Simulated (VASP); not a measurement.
# ZrGeS (P4/nmm) in VASP: notebook

The runs below take ZrGeS through single point, with PBEsol.

Program: VASP 6.6.1. These are calculated values, not measurements. Logs are shortened: lines on timing, memory, paths and dates and some standing lists are left out, and cuts for length are marked.

**1. The structure**

Symmetry: P4/nmm, No. 129, tetragonal system. Conventional cell: a = 3.552 Å, b = 3.552 Å, c = 7.855 Å, α = 90.00°, β = 90.00°, γ = 90.00°. Around Zr (site symmetry 4mm) lie 5 S at 2.64 to 2.72 Å and 4 Ge at 2.80 Å. Ge (site symmetry -4m2) has 4 Ge at 2.51 Å and 4 Zr at 2.80 Å as nearest neighbours. S (site symmetry 4mm) has 5 Zr at 2.64 to 2.72 Å as nearest neighbours.

**2. Single point, PBEsol**

INCAR

```
  PREC = Accurate
  ENCUT = 520
  EDIFF = 1E-6
  ISMEAR = -1
  SIGMA = 0.1
  LREAL = F
  LASPH = T
  NELM = 60
  ALGO = Normal
  ISIF = 2
  LWAVE = F
  LCHARG = F
  GGA = PS
  NBANDS = 41
```

KPOINTS

```
regular mesh
0
Gamma
  6 6 3
```

POSCAR

```
ZrGeS
1.0
    3.5519792302      0.0000000000      0.0000000000
    0.0000000000      3.5519792302      0.0000000000
    0.0000000000      0.0000000000      7.8553010058
Zr Ge S
2 2 2
Direct
    0.0000000000      0.5000000000      0.2760000000
    0.5000000000      0.0000000000      0.7240000000
    0.0000000000      0.0000000000      0.0000000000
    0.5000000000      0.5000000000      0.0000000000
    0.0000000000      0.5000000000      0.6220000000
    0.5000000000      0.0000000000      0.3780000000
```

Potentials or basis: VASP PAW PBE potentials, release 64 (Zr_sv, Ge_d, S).

The run is started by

```sh
cat potpaw_PBE.64/Zr_sv/POTCAR potpaw_PBE.64/Ge_d/POTCAR potpaw_PBE.64/S/POTCAR > POTCAR
mpirun -np 1 vasp_std > vasp.out
```

OUTCAR:

```text
PREC = Accurate
   ENCUT = 520
   EDIFF = 1E-6
   ISMEAR = -1
   LREAL = F
   LASPH = T
   NELM = 60
   ISIF = 2
   GGA = PS

 ion  position               nearest neighbor table
   1  0.000  0.500  0.276-   6 2.64   6 2.64   6 2.64   6 2.64   5 2.72   3 2.80   4 2.80   4 2.80
                             3 2.80
   2  0.500  0.000  0.724-   5 2.64   5 2.64   5 2.64   5 2.64   6 2.72   3 2.80   3 2.80   4 2.80
                             4 2.80
   3  0.000  0.000  0.000-   4 2.51   4 2.51   4 2.51   4 2.51   2 2.80   2 2.80   1 2.80   1 2.80

   4  0.500  0.500  0.000-   3 2.51   3 2.51   3 2.51   3 2.51   2 2.80   1 2.80   1 2.80   2 2.80

   5  0.000  0.500  0.622-   2 2.64   2 2.64   2 2.64   2 2.64   1 2.72
   6  0.500  0.000  0.378-   1 2.64   1 2.64   1 2.64   1 2.64   2 2.72

  LATTYP: Found a simple tetragonal cell.
 ALAT       =     3.5519792302
 C/A-ratio  =     2.2115278544

  Lattice vectors:

 A1 = (   3.5519792302,   0.0000000000,   0.0000000000)
 A2 = (   0.0000000000,   3.5519792302,   0.0000000000)
 A3 = (   0.0000000000,   0.0000000000,   7.8553010058)

Analysis of symmetry for initial positions (statically):
=====================================================================
 Subroutine PRICEL returns:
 Original cell was already a primitive cell.

 Routine SETGRP: Setting up the symmetry group for a
 simple tetragonal supercell.

 Subroutine GETGRP returns: Found 16 space group operations
 (whereof  8 operations were pure point group operations)
 out of a pool of 16 trial point group operations.

The static configuration has the point symmetry D_2d.
 The point group associated with its full space group is D_4h.

Analysis of symmetry for dynamics (positions and initial velocities):
=====================================================================
 Subroutine PRICEL returns:
 Original cell was already a primitive cell.

 Routine SETGRP: Setting up the symmetry group for a
 simple tetragonal supercell.

 Subroutine GETGRP returns: Found 16 space group operations
 (whereof  8 operations were pure point group operations)
 out of a pool of 16 trial point group operations.

The dynamic configuration has the point symmetry D_2d.
 The point group associated with its full space group is D_4h.

 Subroutine INISYM returns: Found 16 space group operations
 (whereof  8 operations are pure point group operations),
 and found     1 'primitive' translations

----------------------------------------------------------------------------------------

                                     Primitive cell

  volume of cell :      99.1068

  direct lattice vectors                    reciprocal lattice vectors
     3.551979230  0.000000000  0.000000000     0.281533178  0.000000000  0.000000000
     0.000000000  3.551979230  0.000000000     0.000000000  0.281533178  0.000000000
     0.000000000  0.000000000  7.855301006     0.000000000  0.000000000  0.127302569

  length of vectors
     3.551979230  3.551979230  7.855301006     0.281533178  0.281533178  0.127302569

  position of ions in fractional coordinates (direct lattice)
     0.000000000  0.500000000  0.276000000
     0.500000000  0.000000000  0.724000000
     0.000000000  0.000000000  0.000000000
     0.500000000  0.500000000  0.000000000
     0.000000000  0.500000000  0.622000000
     0.500000000  0.000000000  0.378000000

  ion indices of the primitive-cell ions
   primitive index   ion index
                 1           1
                 2           2
                 3           3
                 4           4
                 5           5
                 6           6

----------------------------------------------------------------------------------------

 KPOINTS: regular mesh

Automatic generation of k-mesh.
 Grid dimensions read from file:
 generate k-points for:    6    6    3

 Generating k-lattice:

  Cartesian coordinates                     Fractional coordinates (reciprocal lattice)
     0.046922196  0.000000000  0.000000000     0.166666667  0.000000000  0.000000000
     0.000000000  0.046922196  0.000000000     0.000000000  0.166666667  0.000000000
     0.000000000  0.000000000  0.042434190     0.000000000  0.000000000  0.333333333

  Length of vectors
     0.046922196  0.046922196  0.042434190

  Shift w.r.t. Gamma in fractional coordinates (k-lattice)
     0.000000000  0.000000000  0.000000000

 Subroutine IBZKPT returns following result:
 ===========================================

 Found     20 irreducible k-points:

 Following reciprocal coordinates:
            Coordinates               Weight
  0.000000  0.000000  0.000000      1.000000
  0.166667  0.000000  0.000000      4.000000
  0.333333  0.000000  0.000000      4.000000
  0.500000  0.000000  0.000000      2.000000
  0.166667  0.166667  0.000000      4.000000
  0.333333  0.166667  0.000000      8.000000
[... 12 lines left out ...]
  0.500000  0.333333  0.333333      8.000000
  0.500000  0.500000  0.333333      2.000000
   k-points           NKPTS =     20   k-points in BZ     NKDIM =     20   number of bands    NBANDS=     41
   number of dos      NEDOS =    301   number of ions     NIONS =      6
   total plane-waves  NPLWV =  47040
   dimension x,y,z NGX =    28 NGY =   28 NGZ =   60
   dimension x,y,z NGXF=    56 NGYF=   56 NGZF=  120
   ions per type =               2   2   2
   NGX,Y,Z   is equivalent  to a cutoff of  13.11, 13.11, 12.70 a.u.
   NGXF,Y,Z  is equivalent  to a cutoff of  26.21, 26.21, 25.40 a.u.
 SYSTEM =  unknown system
   PREC   = accura    normal or accurate (medium, high low for compatibility)
   ISTART =      0    job   : 0-new  1-cont  2-samecut
   ICHARG =      2    charge: 1-file 2-atom 10-const
   ISPIN  =      1    spin polarized calculation?
   LNONCOLLINEAR =      F non collinear calculations
   LSORBIT =      F    spin-orbit coupling
   LASPH  =      T    aspherical Exc in radial PAW
   ENCUT  =  520.0 eV  38.22 Ry    6.18 a.u.   6.60  6.60 14.61*2*pi/ulx,y,z
   NELM   =     60;   NELMIN=  2; NELMDL= -5     # of ELM steps
   EDIFF  = 0.1E-05   stopping-criterion for ELM
   LREAL  =      F    real-space projection
   EDIFFG = 0.1E-04   stopping-criterion for IOM
   NSW    =      0    number of steps for IOM
   IBRION =     -1    ionic relax: 0-MD 1-quasi-New 2-CG
   NFREE  =      0    steps in history (QN), initial steepest desc. (CG)
   ISIF   =      2    stress and relaxation
   ISYM   =      2    0-nonsym 1-usesym 2-fastsym
   POTIM  = 0.5000    time-step for ionic-motion
   TEBEG  =    0.0;   TEEND  =   0.0 temperature during run
   PSTRESS=    0.0 pullay stress
   NELECT =      64.0000    total number of electrons
   NUPDOWN=      -1.0000    fix difference up-down
   EMIN   =  10.00;   EMAX   =-10.00  energy-range for DOS
   EFERMI =   0.00;   METHOD = LEGACY
   ISMEAR =    -1;   SIGMA  =   0.10  broadening in eV -4-tet -1-fermi 0-gaus
   EFERMI_NEDOS =   21; number of points for ismear=-14 and -15
   IALGO  =     38    algorithm
   IMIX   =      4    mixing-type and parameters
     AMIX     =   0.40;   BMIX     =  1.00
     AMIX_MAG =   1.60;   BMIX_MAG =  1.00
  volume/ion in A,a.u.               =      16.52       111.47
  Fermi-wavevector in a.u.,A,eV,Ry     =   1.415034  2.674027 27.243241  2.002322
  Thomas-Fermi vector in A             =   2.536515
   LORBIT       =      0    0 simple, 1 ext, 2 COOP (PROOUT), +10 PAW based schemes
   GGA     = PS    functional components
   LHFCALC =     F    Hartree Fock is set to
   AEXX    =    0.0000 exact exchange contribution
   IVDW    =     0    specifies the selected vdW correction
   LEPSILON=     F    determine dielectric tensor
   LRPA    =     F    only Hartree local field effects (RPA)
 non-spin polarized calculation
  energy-cutoff  :      520.00
  volume of cell :       99.11
 maximum number of plane-waves:      2692
 NGX is ok and might be reduce to    28
   NGX = 13   NGY = 13   NGZ = 29

 number of electron      63.9999980 magnetization

 Free energy of the ion-electron system (eV)
  ---------------------------------------------------
  ext. energy  EPLUGINS =         0.00000000
  ---------------------------------------------------
  free energy    TOTEN  =       -44.34301537 eV

  energy without entropy =      -44.31875247  energy(sigma->0) =      -44.33088392

 E-fermi :  10.0929     XC(G=0): -11.9648

 val. band max:        9.9161908183   @ k =   0.3333   0.0000   0.3333
 cond. band min:      10.2917311836   @ k =   0.0000   0.0000   0.3333
 fundamental gap:      0.3755403653
 Fermi energy:        10.0928949192

 k-point     1 :       0.0000    0.0000    0.0000
  band No.  band energies     occupation
      1     -39.3320      2.00000
      2     -39.3291      2.00000
      3     -17.5423      2.00000
      4     -17.4630      2.00000
      5     -17.3706      2.00000
      6     -17.3706      2.00000
[... 33 lines left out ...]
     40      13.9593      0.00000
     41      13.9611      0.00000

 k-point     2 :       0.1667    0.0000    0.0000
  band No.  band energies     occupation
      1     -39.3279      2.00000
      2     -39.3255      2.00000
      3     -17.5319      2.00000
      4     -17.4608      2.00000
      5     -17.4379      2.00000
      6     -17.4325      2.00000
[... 33 lines left out ...]
     40      13.6851      0.00000
     41      14.2111      0.00000

 k-point     3 :       0.3333    0.0000    0.0000
  band No.  band energies     occupation
      1     -39.3198      2.00000
      2     -39.3183      2.00000
      3     -17.5762      2.00000
      4     -17.5713      2.00000
      5     -17.4918      2.00000
      6     -17.4586      2.00000
[... 699 lines left out ...]
      2     -39.3042      2.00000
      3     -17.5905      2.00000
      4     -17.5905      2.00000
      5     -17.5159      2.00000
      6     -17.5159      2.00000
[... 33 lines left out ...]
     40      14.4647      0.00000
     41      15.1901      0.00000

 k-point    20 :       0.5000    0.5000    0.3333
  band No.  band energies     occupation
      1     -39.3006      2.00000
      2     -39.3006      2.00000
      3     -17.5800      2.00000
      4     -17.5800      2.00000
      5     -17.5673      2.00000
      6     -17.5673      2.00000
[... 33 lines left out ...]
     40      13.8068      0.00000
     41      14.8903      0.00000

------------------------ aborting loop because EDIFF is reached ----------------------------------------

  FORCE on cell =-STRESS in cart. coord.  units (eV):
  Direction    XX          YY          ZZ          XY          YZ          ZX
  --------------------------------------------------------------------------------------
  -------------------------------------------------------------------------------------
  Total        4.2191407      4.2191407      4.2232354      0.0000000      0.0000000      0.0000000
  in kB       68.2073105     68.2073105     68.2735059      0.0000000      0.0000000      0.0000000
  external PRESSURE =      68.2293756 kB  Pullay stress =       0.0000000 kB

 VOLUME and BASIS-vectors are now :
 -----------------------------------------------------------------------------
  energy-cutoff  :      520.00
  volume of cell :       99.11
      direct lattice vectors                 reciprocal lattice vectors
     3.551979230  0.000000000  0.000000000     0.281533178  0.000000000  0.000000000
     0.000000000  3.551979230  0.000000000     0.000000000  0.281533178  0.000000000
     0.000000000  0.000000000  7.855301006     0.000000000  0.000000000  0.127302569

 POSITION                                       TOTAL-FORCE (eV/Angst)
 -----------------------------------------------------------------------------------
      0.00000      1.77599      2.16806         0.000000     -0.000000      0.127553
      1.77599      0.00000      5.68724         0.000000     -0.000000     -0.127553
      0.00000      0.00000      0.00000         0.000000     -0.000000      0.000000
      1.77599      1.77599      0.00000        -0.000000      0.000000      0.000000
      0.00000      1.77599      4.88600         0.000000     -0.000000     -0.118816
      1.77599      0.00000      2.96930         0.000000      0.000000      0.118816
 -----------------------------------------------------------------------------------
    total drift:                                0.000000      0.000000      0.000000

  FREE ENERGIE OF THE ION-ELECTRON SYSTEM (eV)
  ---------------------------------------------------
  free  energy   TOTEN  =       -44.3430153706 eV

  energy  without entropy=      -44.3187524675  energy(sigma->0) =      -44.33088392
```

It took 40 s on 1 thread of Intel Xeon 6975P-C (Granite Rapids), shared host; peak memory 0.24 GiB.

What came out:

| Item | Value |
| --- | --- |
| Free energy | -44.3430 eV |
| Pressure | 6.8 GPa |
| Largest force | 0.128 eV/Å |
| Band gap on the k mesh | none (metal or under the smearing width) |

Forces on the atoms (eV/Å):
```
Zr   0.000  0.000  0.128
Zr   0.000  0.000 -0.128
Ge   0.000  0.000  0.000
Ge   0.000  0.000  0.000
S    0.000  0.000 -0.119
S    0.000  0.000  0.119
```

Levels at points of the mesh, in eV from the Fermi level:
```tsv
k point	band 30	band 31	band 32	band 33	band 34	band 35
(0.00, 0.00, 0.00)	-2.23	-2.23	-1.03	-0.22	0.61	1.00
(0.50, 0.00, 0.00)	-1.78	-0.55	-0.55	0.80	0.80	2.02
(0.50, 0.50, 0.00)	-3.83	-2.44	-2.44	2.76	2.76	3.06
```

Caveat: the PAW data sets were made with another functional, which shifts forces and pressure a little.

(Part 1 of 2 ends here.)
